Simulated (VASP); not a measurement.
Level of theory: revPBE GGA, VASP's PBE PAW potentials (set 64) (plane waves; VASP). For the first row: Run with 520 eV cut-off, 15×15×15 Γ-centred mesh, first-order Methfessel-Paxton smearing of 0.10 eV, potentials Li_sv.

```json
[
 {"system": "Li (bcc)", "energy (eV/atom)": "-1.8074"},
 {"system": "Li atom", "energy (eV/atom)": "-0.3061"}
]
```

The atom is spin-polarised in a large box without symmetry, with one unpaired electron (2s¹); no zero-point energy is added.

From the two energies in the table, work out the cohesive energy per atom of Li.

The references average (1×(-0.3061))/1 = -0.3061 eV, so the cohesive energy is -0.3061 − (-1.8074) = 1.501 eV/atom. Measured: 1.668 eV/atom at 0 K (as given by Gábor I. Csonka et al., Physical Review B (2009), arXiv:0903.4037; from 0 K enthalpies of formation; zero-point vibration energy (9/8 kB θD) added).

The crystal is elemental Li in the bcc structure.
